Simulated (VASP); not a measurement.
BeSe, 2 atoms in the cell. Symmetry: F-43m, No. 216, cubic system. The conventional cell has a = 5.107 Å, b = 5.107 Å, c = 5.107 Å, α = 90.00°, β = 90.00°, γ = 90.00°. Within 2.9 Å of Be (site symmetry -43m) lie 4 Se at 2.21 Å. Within 2.9 Å of Se (site symmetry -43m) lie 4 Be at 2.21 Å.  This cell differs from its parent crystal: strain hydro of +0.005.

* Program: VASP 6.6.1
* Task: single point
* Functional: LDA
* Potentials or basis: VASP PAW LDA potentials, release 64 (Be, Se)
* Cutoff: 600 eV
* k mesh: 8 × 8 × 8
* Occupations: gaussian, width 0.01 eV
* Spin: no spin polarisation
* Dipole correction: no
* Further INCAR settings: ALGO = Normal; EDIFF = 1e-06; NBANDS = 11

Potentials or basis: VASP PAW LDA potentials, release 64 (Be, Se).

Run with:

```sh
$ cat potpaw_LDA.64/Be/POTCAR potpaw_LDA.64/Se/POTCAR > POTCAR
$ mpirun -np 1 vasp_std > vasp.out
```

Hardware: 1 thread of AMD EPYC 9R14 (Zen 4), with other jobs on the host.

Task: Estimate the wall time of this run.

Result: Wall time 15 s on 1 thread of AMD EPYC 9R14 (Zen 4) (shared host), peak memory 0.12 GiB. Counts: scf iterations 10, k points 29.
